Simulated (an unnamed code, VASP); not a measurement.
# Cross-check of ZrO2 (Cubic zirconia) between VASP and the unnamed code

Aim: how closely do two programs agree when they are given the same cell, functional and k mesh? The cell is taken from a series of runs on this material, whose earlier steps may have relaxed, scaled, displaced or heated it; both programs get it as it stands.

Calculated with the unnamed code; plane waves, with VASP 6.6.1 beside it; LDA.

## Step 1: The starting structure

It takes space group Fm-3m (No. 225, cubic). The conventional cell has a = 5.026 Å, b = 5.026 Å, c = 5.026 Å, α = 90.00°, β = 90.00°, γ = 90.00°. Nearest to Zr lie 8 O at 2.18 Å. Nearest to O lie 4 Zr at 2.18 Å. Farther neighbours and most contacts between anions are not listed.

Coordinates:

```cif
data_structure
_symmetry_space_group_name_H-M 'Fm-3m'
_symmetry_Int_Tables_number 225
_cell_length_a 5.0262
_cell_length_b 5.0262
_cell_length_c 5.0262
_cell_angle_alpha 90.000
_cell_angle_beta 90.000
_cell_angle_gamma 90.000
_cell_volume 126.98
loop_
_atom_site_label
_atom_site_type_symbol
_atom_site_symmetry_multiplicity
_atom_site_Wyckoff_symbol
_atom_site_fract_x
_atom_site_fract_y
_atom_site_fract_z
_atom_site_occupancy
Zr1 Zr 4 a 0.00000 0.00000 0.00000 1
O1 O 8 c 0.25000 0.75000 0.75000 1
```

## Step 2: VASP: relaxation of cell and atoms, LDA

The relaxed volume is the usual yardstick between codes: in a stiff, nearly cubic crystal its relative difference is about their pressure difference at one cell divided by the bulk modulus.

Lines of VASP's logs that name or quote its potential files are left out.

INCAR

```
SYSTEM = ZrO2
PREC = Accurate
ENCUT = 600
EDIFF = 1E-07
NELM = 120
ISMEAR = 0
SIGMA = 0.01
LREAL = .FALSE.
ALGO = Normal
GGA = CA
NBANDS = 18
LASPH = .TRUE.
LORBIT = 11
LWAVE = .FALSE.
LCHARG = .FALSE.
ISIF = 3
IBRION = 2
NSW = 80
EDIFFG = -0.005
GGA_COMPAT = .FALSE.
NELMIN = 4
EFERMI = MIDGAP
```

POSCAR

```
ZrO2
1.0
    0.0000000000      2.5131140000      2.5131140000
    2.5131140000      0.0000000000      2.5131140000
    2.5131140000      2.5131140000      0.0000000000
Zr O
1 2
Direct
    0.0000000000      0.0000000000      0.0000000000
    0.2500000000      0.2500000000      0.2500000000
    0.7500000000      0.7500000000      0.7500000000
```

KPOINTS

```
Automatic mesh
0
Gamma
8 8 8
0 0 0
```

Potentials, in the order of the species: Zr_sv and O (LDA family, release 64).

On the command line:

```bash
mpirun -np 1 vasp_std
```

Numbers of over 12 decimals in the logs are rounded to 6 here.

The program printed:

```text
[banner, memory and clock lines left out]
running    1 mpi-ranks, on    1 nodes
 distrk:  each k-point on    1 cores,    1 groups
 distr:  one band on    1 cores,    1 groups

 POSCAR found type information on POSCAR ZrO
 POSCAR found :  2 types and       3 ions
 LDA part: xc-table for (Slater(with rela. corr.)+CA(PZ))
 , standard interpolation
 POSCAR, INCAR and KPOINTS ok, starting setup
 FFT: planning ... GRIDC
 FFT: planning ... GRID_SOFT
 FFT: planning ... GRID
 WAVECAR not read
 entering main loop
       N       E                     dE             d eps       ncg     rms          rms(c)
DAV:   1     0.199099802590E+03    0.19910E+03   -0.15745E+04  1044   0.154E+03
DAV:   2    -0.279029732124E+02   -0.22700E+03   -0.22223E+03  1318   0.380E+02
DAV:   3    -0.372313977778E+02   -0.93284E+01   -0.92936E+01  1372   0.747E+01
DAV:   4    -0.374900198526E+02   -0.25862E+00   -0.25847E+00  1454   0.965E+00
DAV:   5    -0.374944833597E+02   -0.44635E-02   -0.44634E-02  1310   0.114E+00    0.265E+01
DAV:   6    -0.315301985096E+02    0.59643E+01   -0.24572E+01  1092   0.412E+01    0.976E+00
DAV:   7    -0.314372495810E+02    0.92949E-01   -0.13174E+00  1398   0.840E+00    0.762E+00
DAV:   8    -0.313767719668E+02    0.60478E-01   -0.23404E-01  1084   0.452E+00    0.109E+00
DAV:   9    -0.313723069442E+02    0.44650E-02   -0.29670E-02  1228   0.130E+00    0.476E-01
DAV:  10    -0.313723210317E+02   -0.14087E-04   -0.40855E-03  1096   0.650E-01    0.235E-01
DAV:  11    -0.313722603217E+02    0.60710E-04   -0.93954E-04  1060   0.301E-01    0.933E-02
DAV:  12    -0.313722248562E+02    0.35465E-04   -0.12941E-04  1120   0.101E-01    0.591E-03
DAV:  13    -0.313722249622E+02   -0.10598E-06   -0.31891E-06  1288   0.168E-02    0.475E-03
DAV:  14    -0.313722248674E+02    0.94758E-07   -0.38364E-07  1140   0.474E-03
   1 F= -.31372225E+02 E0= -.31372225E+02  d E =-.313722E+02
 curvature:   0.00 expect dE= 0.000E+00 dE for cont linesearch  0.000E+00
 trial: gam= 0.00000 g(F)=  0.499E-49 g(S)=  0.646E-03 ort = 0.000E+00 (trialstep = 0.100E+01)
 search vector abs. value=  0.646E-03
 bond charge predicted
       N       E                     dE             d eps       ncg     rms          rms(c)
DAV:   1    -0.313765834510E+02   -0.43585E-02   -0.14476E-01  1116   0.369E+00    0.804E-01
DAV:   2    -0.313728044569E+02    0.37790E-02   -0.13432E-02  1192   0.953E-01    0.308E-01
DAV:   3    -0.313719977569E+02    0.80670E-03   -0.26874E-03  1368   0.445E-01    0.605E-02
DAV:   4    -0.313719966539E+02    0.11030E-05   -0.41764E-04  1586   0.133E-01    0.611E-02
DAV:   5    -0.313720286949E+02   -0.32041E-04   -0.22693E-05  1596   0.312E-02    0.329E-02
DAV:   6    -0.313720531562E+02   -0.24461E-04   -0.44391E-05  1668   0.354E-02    0.339E-03
DAV:   7    -0.313720530824E+02    0.73780E-07   -0.43563E-07  1080   0.501E-03
   2 F= -.31372053E+02 E0= -.31372053E+02  d E =0.171785E-03
 trial-energy change:    0.000172  1 .order    0.000174   -0.000646    0.000993
 step:   0.3957(harm=  0.3941)  dis= 0.00000  next Energy=   -31.372353 (dE=-0.128E-03)
 bond charge predicted
       N       E                     dE             d eps       ncg     rms          rms(c)
DAV:   1    -0.313740167972E+02   -0.19636E-02   -0.52896E-02  1116   0.223E+00    0.488E-01
DAV:   2    -0.313726250717E+02    0.13917E-02   -0.48803E-03  1194   0.574E-01    0.185E-01
DAV:   3    -0.313723342769E+02    0.29079E-03   -0.99347E-04  1364   0.269E-01    0.367E-02
DAV:   4    -0.313723349554E+02   -0.67848E-06   -0.14687E-04  1594   0.788E-02    0.372E-02
DAV:   5    -0.313723470190E+02   -0.12064E-04   -0.84811E-06  1612   0.189E-02    0.197E-02
DAV:   6    -0.313723557952E+02   -0.87762E-05   -0.15790E-05  1664   0.211E-02    0.203E-03
DAV:   7    -0.313723557722E+02    0.22989E-07   -0.14704E-07  1024   0.294E-03
   3 F= -.31372356E+02 E0= -.31372356E+02  d E =-.130905E-03
 curvature:  -0.20 expect dE=-0.217E-07 dE for cont linesearch -0.217E-07
 trial: gam= 0.00000 g(F)=  0.772E-49 g(S)=  0.110E-06 ort =-0.844E-05 (trialstep = 0.879E+00)
 search vector abs. value=  0.110E-06
 reached required accuracy - stopping structural energy minimisation
```

From OUTCAR (step 2):

```text
ion  position               nearest neighbor table
   1  0.000  0.000  0.000-   3 2.18   3 2.18   3 2.18   2 2.18   3 2.18   2 2.18   2 2.18   2 2.18

  LATTYP: Found a face centered cubic cell.
 ALAT       =     5.0262280000

 Subroutine GETGRP returns: Found 48 space group operations
 (whereof 48 operations were pure point group operations)

The static configuration has the point symmetry O_h .

 Found     29 irreducible k-points:

   k-points           NKPTS =     29   k-points in BZ     NKDIM =     29   number of bands    NBANDS=     18

   dimension x,y,z NGX =    28 NGY =   28 NGZ =   28
   dimension x,y,z NGXF=    56 NGYF=   56 NGZF=   56

   ENCUT  =  600.0 eV  44.10 Ry    6.64 a.u.   7.10  7.10  7.10*2*pi/ulx,y,z

   NELECT =      24.0000    total number of electrons

 k-points in reciprocal lattice and weights: Automatic mesh
   0.00000000  0.00000000  0.00000000       0.002
   0.12500000  0.00000000  0.00000000       0.016
   0.25000000  0.00000000  0.00000000       0.016
   0.37500000  0.00000000  0.00000000       0.016
   0.50000000  0.00000000  0.00000000       0.008
   0.12500000  0.12500000  0.00000000       0.012
   0.25000000  0.12500000  0.00000000       0.047
   0.37500000  0.12500000  0.00000000       0.047
   0.50000000  0.12500000  0.00000000       0.047
[...]
-0.37500000  0.50000000  0.12500000       0.023
  -0.25000000  0.50000000  0.25000000       0.012

 average (electrostatic) potential at core
       1 -75.0783       2 -67.2912       3 -67.2912

 E-fermi :   9.0153

 k-point     1 :       0.0000    0.0000    0.0000
  band No.  band energies     occupation
    ...
      8       1.8560      2.00000
      9       1.8560      2.00000
     10       6.7988      2.00000
     11       6.7988      2.00000
     12       6.7988      2.00000
     13      10.6775      0.00000
     14      10.6775      0.00000
     15      14.0068      0.00000
     16      17.1818      0.00000
     17      17.1818      0.00000
    ...

 k-point     2 :       0.1250    0.0000    0.0000
  band No.  band energies     occupation
    ...
      8       2.0148      2.00000
      9       2.3145      2.00000
     10       6.4253      2.00000
     11       6.4954      2.00000
     12       6.4954      2.00000
     13      10.9985      0.00000
     14      10.9985      0.00000
     15      14.4698      0.00000
     16      16.6077      0.00000
     17      16.9300      0.00000
    ...

 k-point     3 :       0.2500    0.0000    0.0000
  band No.  band energies     occupation
    ...
      8       2.4005      2.00000
      9       3.3749      2.00000
     10       5.6819      2.00000
     11       5.9813      2.00000
     12       5.9813      2.00000
     13      11.4542      0.00000
     14      11.4542      0.00000
     15      14.3229      0.00000
     16      16.4653      0.00000
     17      16.4653      0.00000
    ...

  Total       -0.0015110     -0.0015110     -0.0015110      0.0000000     -0.0000000      0.0000000
  in kB       -0.0760959     -0.0760959     -0.0760959      0.0000000     -0.0000000      0.0000000
  external PRESSURE =      -0.0760959 kB  Pullay stress =       0.0000000 kB

  energy-cutoff  :      600.00
  volume of cell :       31.81
      direct lattice vectors                 reciprocal lattice vectors
    -0.000000000  2.514964636  2.514964636    -0.198809953  0.198809953  0.198809953
     2.514964636 -0.000000000  2.514964636     0.198809953 -0.198809953  0.198809953
     2.514964636  2.514964636  0.000000000     0.198809953  0.198809953 -0.198809953

 POSITION                                       TOTAL-FORCE (eV/Angst)
 -----------------------------------------------------------------------------------
      0.00000      0.00000      0.00000         0.000000      0.000000     -0.000000
      1.25748      1.25748      1.25748        -0.000000     -0.000000      0.000000
      3.77245      3.77245      3.77245         0.000000      0.000000     -0.000000
 -----------------------------------------------------------------------------------
    total drift:                                0.000000      0.000000      0.000000

  FREE ENERGIE OF THE ION-ELECTRON SYSTEM (eV)
  ---------------------------------------------------
  free  energy   TOTEN  =       -31.3723557722 eV

  energy  without entropy=      -31.3723557722  energy(sigma->0) =      -31.37235577

 reached required accuracy - stopping structural energy minimisation

 total charge
# of ion       s       p       d       tot
------------------------------------------
    1        2.179   6.064   1.374   9.617
    2        1.551   3.540   0.000   5.091
    3        1.551   3.540   0.000   5.091
--------------------------------------------------
tot          5.281  13.143   1.374  19.798

[... 3 further parts left out ...]
```

## Step 3: unnamed code: relaxation of cell and atoms, LDA

The unnamed code runs on its default PAW (the set named soft_2) files.

The same cell, functional (in two slightly different forms) and mesh now go to the unnamed code, which takes its cutoff from its data sets.

input.yaml

```yaml
crystal:
  lattice:
    - [0.0, 2.5131137007, 2.5131137007]
    - [2.5131137007, 0.0, 2.5131137007]
    - [2.5131137007, 2.5131137007, 0.0]
  atoms:
    - { symbol: Zr, position: [0.0, 0.0, 0.0] }
    - { symbol: O, position: [0.25, 0.25, 0.25] }
    - { symbol: O, position: [0.75, 0.75, 0.75] }
kpoints:
  mp_grid: { grid: [8, 8, 8] }
hamiltonian:
  xc: lda
scf:
  occupations: { method: fixed }
output:
  forces: true
  stress: true
  eigenvalues: true
relax:
  adjacent_minimum: "off"
  f_tol: 0.001
  max_steps: 60
  cell: { stress_tol: 0.01 }
```

On the command line:

```bash
dft run input.yaml --threads 4 --pin off --max-ram 16384MiB --backend cpu --events-out ev --progress --plain --runs-dir out
```

The program printed:

```text
Engine: dft, aarch64-unknown-linux-gnu
Pseudopotentials: kind: paw
Pseudopotential: Zr, paw, valence charge 12, recommended cutoff 420 eV (normal), Zr.paw
Pseudopotential: O, paw, valence charge 6, recommended cutoff 420 eV (normal), O.paw
Functional definition: SPW92
  exchange = slater_x
  correlation = pw_c
Crystal: 3 atoms, lattice volume = 31.744 Å³
Basis set: ecut = 420 eV, 609 PW (Γ)
Bands: 16, of which v1, the nominal top of the filled ones, is band 12 counted from 1 (11 counted from 0)
Symmetry: 48 space group operations
Space group: Fm-3m (ITA 225), of the structure as read, at distance tolerance 3.2e-5 Å
k-points: 29 of 512
Non-local potential: Zr, projectors of the file, l = 0: 3, l = 1: 2, l = 2: 2, l = 3: 2
Non-local potential: O, projectors of the file, l = 0: 2, l = 1: 2, l = 2: 1
PAW form: soft (Blöchl's): semilocal exchange-correlation on the pseudo side does not see the compensation charge
PAW frozen core: Zr, regenerated for the run's functional, and the local potential with it (the file was generated under x = pbe(κ = 0.804, μ = 0.219515), c = pbe(β = 0.066725))
PAW frozen core: O, regenerated for the run's functional, and the local potential with it (the file was generated under x = pbe(κ = 0.804, μ = 0.219515), c = pbe(β = 0.066725))
PAW one-centre angular grid: Zr, 590 points (default); XC on 64 Gauss nodes
PAW one-centre angular grid: O, 110 points (default); XC on 64 Gauss nodes
Initial density: superposition of atomic densities (neutral atoms: chi_scale 0, normalization atom), corrected by the library's trained network
Initial wavefunctions: pseudopotential atomic-orbital guess
Functional: x = slater, c = lda
SCF iter   1: F=—  HF=-5193.570334 eV  |F-HF|=—  |Δ(HF+E_count)|=         —  Δρ=1.68e-2  dr2=7.82e-2  ethr=1.77e-3  ⟨swp⟩=4.0  Hψ=2028  notcnv=0  defer=57
preconditioner: auto → none  [insulator: Δε(μ)=3.124 eV  Ē_g=17.317 eV  n_scr=14 (ndim 8)  ℏωp=30.9 eV  f_vac=0.020  ε∞_Penn≈4.2]
SCF iter   2: F=—  HF=-5193.560945 eV  |F-HF|=—  |Δ(HF+E_count)|=   9.39e-3  Δρ=1.25e-2  dr2=3.83e-2  ethr=3.26e-4  ⟨swp⟩=2.0  Hψ=969  notcnv=0  defer=58
SCF iter   3: F=—  HF=-5193.550581 eV  |F-HF|=—  |Δ(HF+E_count)|=   1.04e-2  Δρ=2.42e-3  dr2=7.66e-4  ethr=1.60e-4  ⟨swp⟩=2.0  Hψ=701  notcnv=0  defer=58
SCF iter   4: F=—  HF=-5193.550368 eV  |F-HF|=—  |Δ(HF+E_count)|=   2.13e-4  Δρ=3.43e-4  dr2=1.48e-5  ethr=3.19e-6  ⟨swp⟩=2.3  Hψ=771  notcnv=0  defer=58
SCF iter   5: F=—  HF=-5193.550365 eV  |F-HF|=—  |Δ(HF+E_count)|=   3.20e-6  Δρ=2.43e-5  dr2=8.44e-8  ethr=6.18e-8  ⟨swp⟩=2.7  Hψ=704  notcnv=0
SCF iter   6: F=-5193.550365 eV  HF=-5193.550365 eV  |F-HF|=2.44e-9  |Δ(HF+E_count)|=  7.73e-10  Δρ=5.42e-6  dr2=4.32e-9  ethr=3.52e-10  ⟨swp⟩=4.5  Hψ=2284  notcnv=0
SCF 1 converged in 6 iterations: F = -5193.550365 eV  dr2 = 4.32e-9
  greatest PAW one-centre occupation: 0.997 electrons in one spin orbital (limit 2), on the Zr atom at site 0 (counted from 0), in its partial waves of l = 0
relax step   1: F+E_penalty+E_count = -5193.55036516 eV  Δ(F+E_penalty+E_count) = +0.000e0 eV  max|allowed force component| = 4.626e-18 eV/Å  Δτ_max = 0.0000 Å  P = -0.008 GPa  Ω = 31.744 Å³  (6 SCF iters, dr2 threshold 1.00e-7 eV, accepted)
Initial density: handed on by an earlier stage of this run
Initial wavefunctions: pseudopotential atomic-orbital guess (no wavefunctions were taken with the density)
iter 1 solved again at ethr=3.19e-8 eV; its pass at ethr=3.10e-3 eV (dr2=7.66e-6 eV) is discarded
SCF iter   1: F=—  HF=-5193.550364 eV  |F-HF|=—  |Δ(HF+E_count)|=         —  Δρ=5.17e-6  dr2=3.92e-9  ethr=3.19e-8  ⟨swp⟩=3.0  Hψ=3237  notcnv=0  defer=58
preconditioner: auto → none  [insulator: Δε(μ)=3.348 eV  Ē_g=17.406 eV  n_scr=14 (ndim 8)  ℏωp=30.9 eV  f_vac=0.016  ε∞_Penn≈4.2]
SCF iter   2: F=—  HF=-5193.550365 eV  |F-HF|=—  |Δ(HF+E_count)|=   1.46e-6  Δρ=2.15e-6  dr2=1.16e-9  ethr=1.63e-11  ⟨swp⟩=3.0  Hψ=852  notcnv=0  defer=55
SCF iter   3: F=—  HF=-5193.550365 eV  |F-HF|=—  |Δ(HF+E_count)|=  2.17e-10  Δρ=1.42e-6  dr2=2.16e-10  ethr=4.85e-12  ⟨swp⟩=2.0  Hψ=671  notcnv=0  defer=55
SCF iter   4: F=—  HF=-5193.550365 eV  |F-HF|=—  |Δ(HF+E_count)|=  1.82e-12  Δρ=4.31e-7  dr2=1.87e-11  ethr=1.00e-12  ⟨swp⟩=2.7  Hψ=667  notcnv=0  defer=55
SCF iter   5: F=-5193.550365 eV  HF=-5193.550365 eV  |F-HF|=0.00e0  |Δ(HF+E_count)|=  4.55e-12  Δρ=8.18e-8  dr2=7.62e-13  ethr=1.00e-12  ⟨swp⟩=7.2  Hψ=2540  notcnv=0
SCF 2 converged in 5 iterations: F = -5193.550365 eV  dr2 = 7.62e-13
relax step   2: F+E_penalty+E_count = -5193.55036516 eV  Δ(F+E_penalty+E_count) = -1.852e-9 eV  max|allowed force component| = 3.855e-18 eV/Å  Δτ_max = 0.0000 Å  P = -0.008 GPa  Ω = 31.744 Å³  stress off target by 8.32e-3 GPa  SCF on the basis re-selected at this cell (its energy is not comparable with the rows above)  (5 SCF iters)
basis re-selected at this cell: Δ(F+E_penalty+E_count) = -1.852e-9 eV, ΔP = -0.000 GPa vs the last step (what re-selecting the basis moved, of the pressure what is left beyond the Pulay correction that the steps carried, after the strain that the cell walked since its last selection, with what the two solves' SCF thresholds leave and, on support functions, any second-order correction that the steps lacked; it is no m [...]
SCF converged after 5 iterations
Free energy (F): -5193.550365 eV
Harris-Foulkes:  -5193.550365 eV  (|F-HF|=0.00e0)
Internal energy: -5193.550365 eV  (E = F + TS)
E sigma→0 (E₀):  -5193.550365 eV
Fermi energy:    12.412235 eV
--- Per-component energies (eV) ---
  E_band       = -52.787646
  E_kinetic    = 688.461680
  E_local      = -1114.135432  (includes V_loc(G=0)·N_el)
  E_nonlocal   = 179.284358
  E_hartree    = 365.331639
  E_xc         = -308.819883
  E_vxc        = -381.422320  (∫ρ·V_xc dr)
  E_paw        = -3142.416422  (= ΣΔE_a)
  E_vpaw       = -155.644283  (= ΣTr[D̂ρ^β])
  E_aug_tail   = 0.005092  (compensation charges beyond the density's cutoff)
  E_ewald      = -1861.825642
  E_core_change = 0.564244  (= ΣΔE_core)
  E_smearing   = -0.000000  (= −TS)
  E_closure    = -0.000000  (closes the sum)
  Σ components = -5193.550365   (vs F -5193.550365, Δ=0.00e0)
--- Forces (eV/Å), atoms counted from 1 ---
  atom   1  Zr    -0.00000000     0.00000000    -0.00000000
  atom   2  O      0.00000000     0.00000000     0.00000000
  atom   3  O     -0.00000000     0.00000000     0.00000000
  max |Σ_I F_I| component: 3.61e-18 eV/Å
--- Stress (GPa, compression-positive) ---
       -0.008316      -0.000000       0.000000
       -0.000000      -0.008316       0.000000
        0.000000      -0.000000      -0.008316
  P = ⅓ Tr σ = -0.0083 GPa (-0.083 kbar)
--- Band table (eV; the first three rows and the last of 29) ---
  k-point 0: bands = [... 8 lower, 6.9093, 11.8572, 11.8572, 11.8572, 15.7603, 15.7603, 19.0704, 22.2686]
  k-point 1: bands = [... 8 lower, 7.3684, 11.4823, 11.5545, 11.5545, 16.0800, 16.0800, 19.5367, 21.6930]
  k-point 2: bands = [... 8 lower, 8.4301, 10.7362, 11.0410, 11.0410, 16.5340, 16.5340, 19.4030, 21.5521]
  k-point 28: bands = [... 8 lower, 9.9509, 9.9509, 10.9791, 12.1984, 16.9200, 17.0956, 19.0535, 19.0535]
--- Relaxed structure (1 steps of the walk, 1 accepted, 1 SCFs on fresh bases) ---
  F+E_penalty+E_count = -5193.55036516 eV   max|allowed force component| = 3.855e-18 eV/Å   (the final SCF, on the basis selected at the relaxed cell)
  cell:  # Å, volume = 31.7443 Å³
    - [0.0, 2.5131137007, 2.5131137007]
    - [2.5131137007, 0.0, 2.5131137007]
    - [2.5131137007, 2.5131137007, 0.0]
  atoms:
    - { symbol: Zr, position: [0.0, 0.0, 0.0] }
    - { symbol: O, position: [0.25, 0.25, 0.25] }
    - { symbol: O, position: [0.75, 0.75, 0.75] }
```

Wall time 0.83 s (4 threads of Arm Neoverse V1, shared host); peak memory 0.29 GiB.

Reading the cycles: dr2 is the Hartree energy of the density residual (eV), the measure of convergence; HF is the Harris–Foulkes estimate of the energy, which meets the free energy F at convergence.

## Step 4: Differences

Known differences besides the potentials themselves: the two LDA forms differ slightly; fixed occupations in the unnamed code, narrow Gaussian smearing in VASP; the cutoff is 420 eV in the unnamed code and 600 eV in VASP; VASP's log shows a relativistic correction to its local exchange, the unnamed code's none; the unnamed code adds a Pulay correction to the stress that steers its cell, VASP none. Total energies have different zeros and are not compared.

The two programs side by side:

```csv
quantity,unnamed code,VASP,difference
volume (Å³),31.74,31.81,-0.22 %
"edge a after relaxation, in the typed setting (Å)",3.554,3.557,-0.07 %
```

## Step 5: Summary of results

| Property | Result |
| --- | --- |
| difference in volume (relaxation of cell and atoms, LDA) | -0.22 % |

What this shows: The difference in volume is -0.22 % (relaxation of cell and atoms, LDA), within the 1.2 % picked in this series as the mark of a large difference, as far as the stopping tolerances let one tell. How closely two codes agree says nothing of how well the functional describes the real material.

[Lines on the potential files, build, host, timing and source positions are cut from VASP's logs without a mark.]

[Logs are printed without paths, hosts, clocks, repeated set-up lines and the standing remarks that a program may print on its own settings, such as how far it seeks lower states.]

[Hosts, paths, dates, database ids (printed as entryN), source tags and the programs' standing remarks are cut or masked in the printed files.]

[VASP runs that did not converge can be left out without a line of their own.]
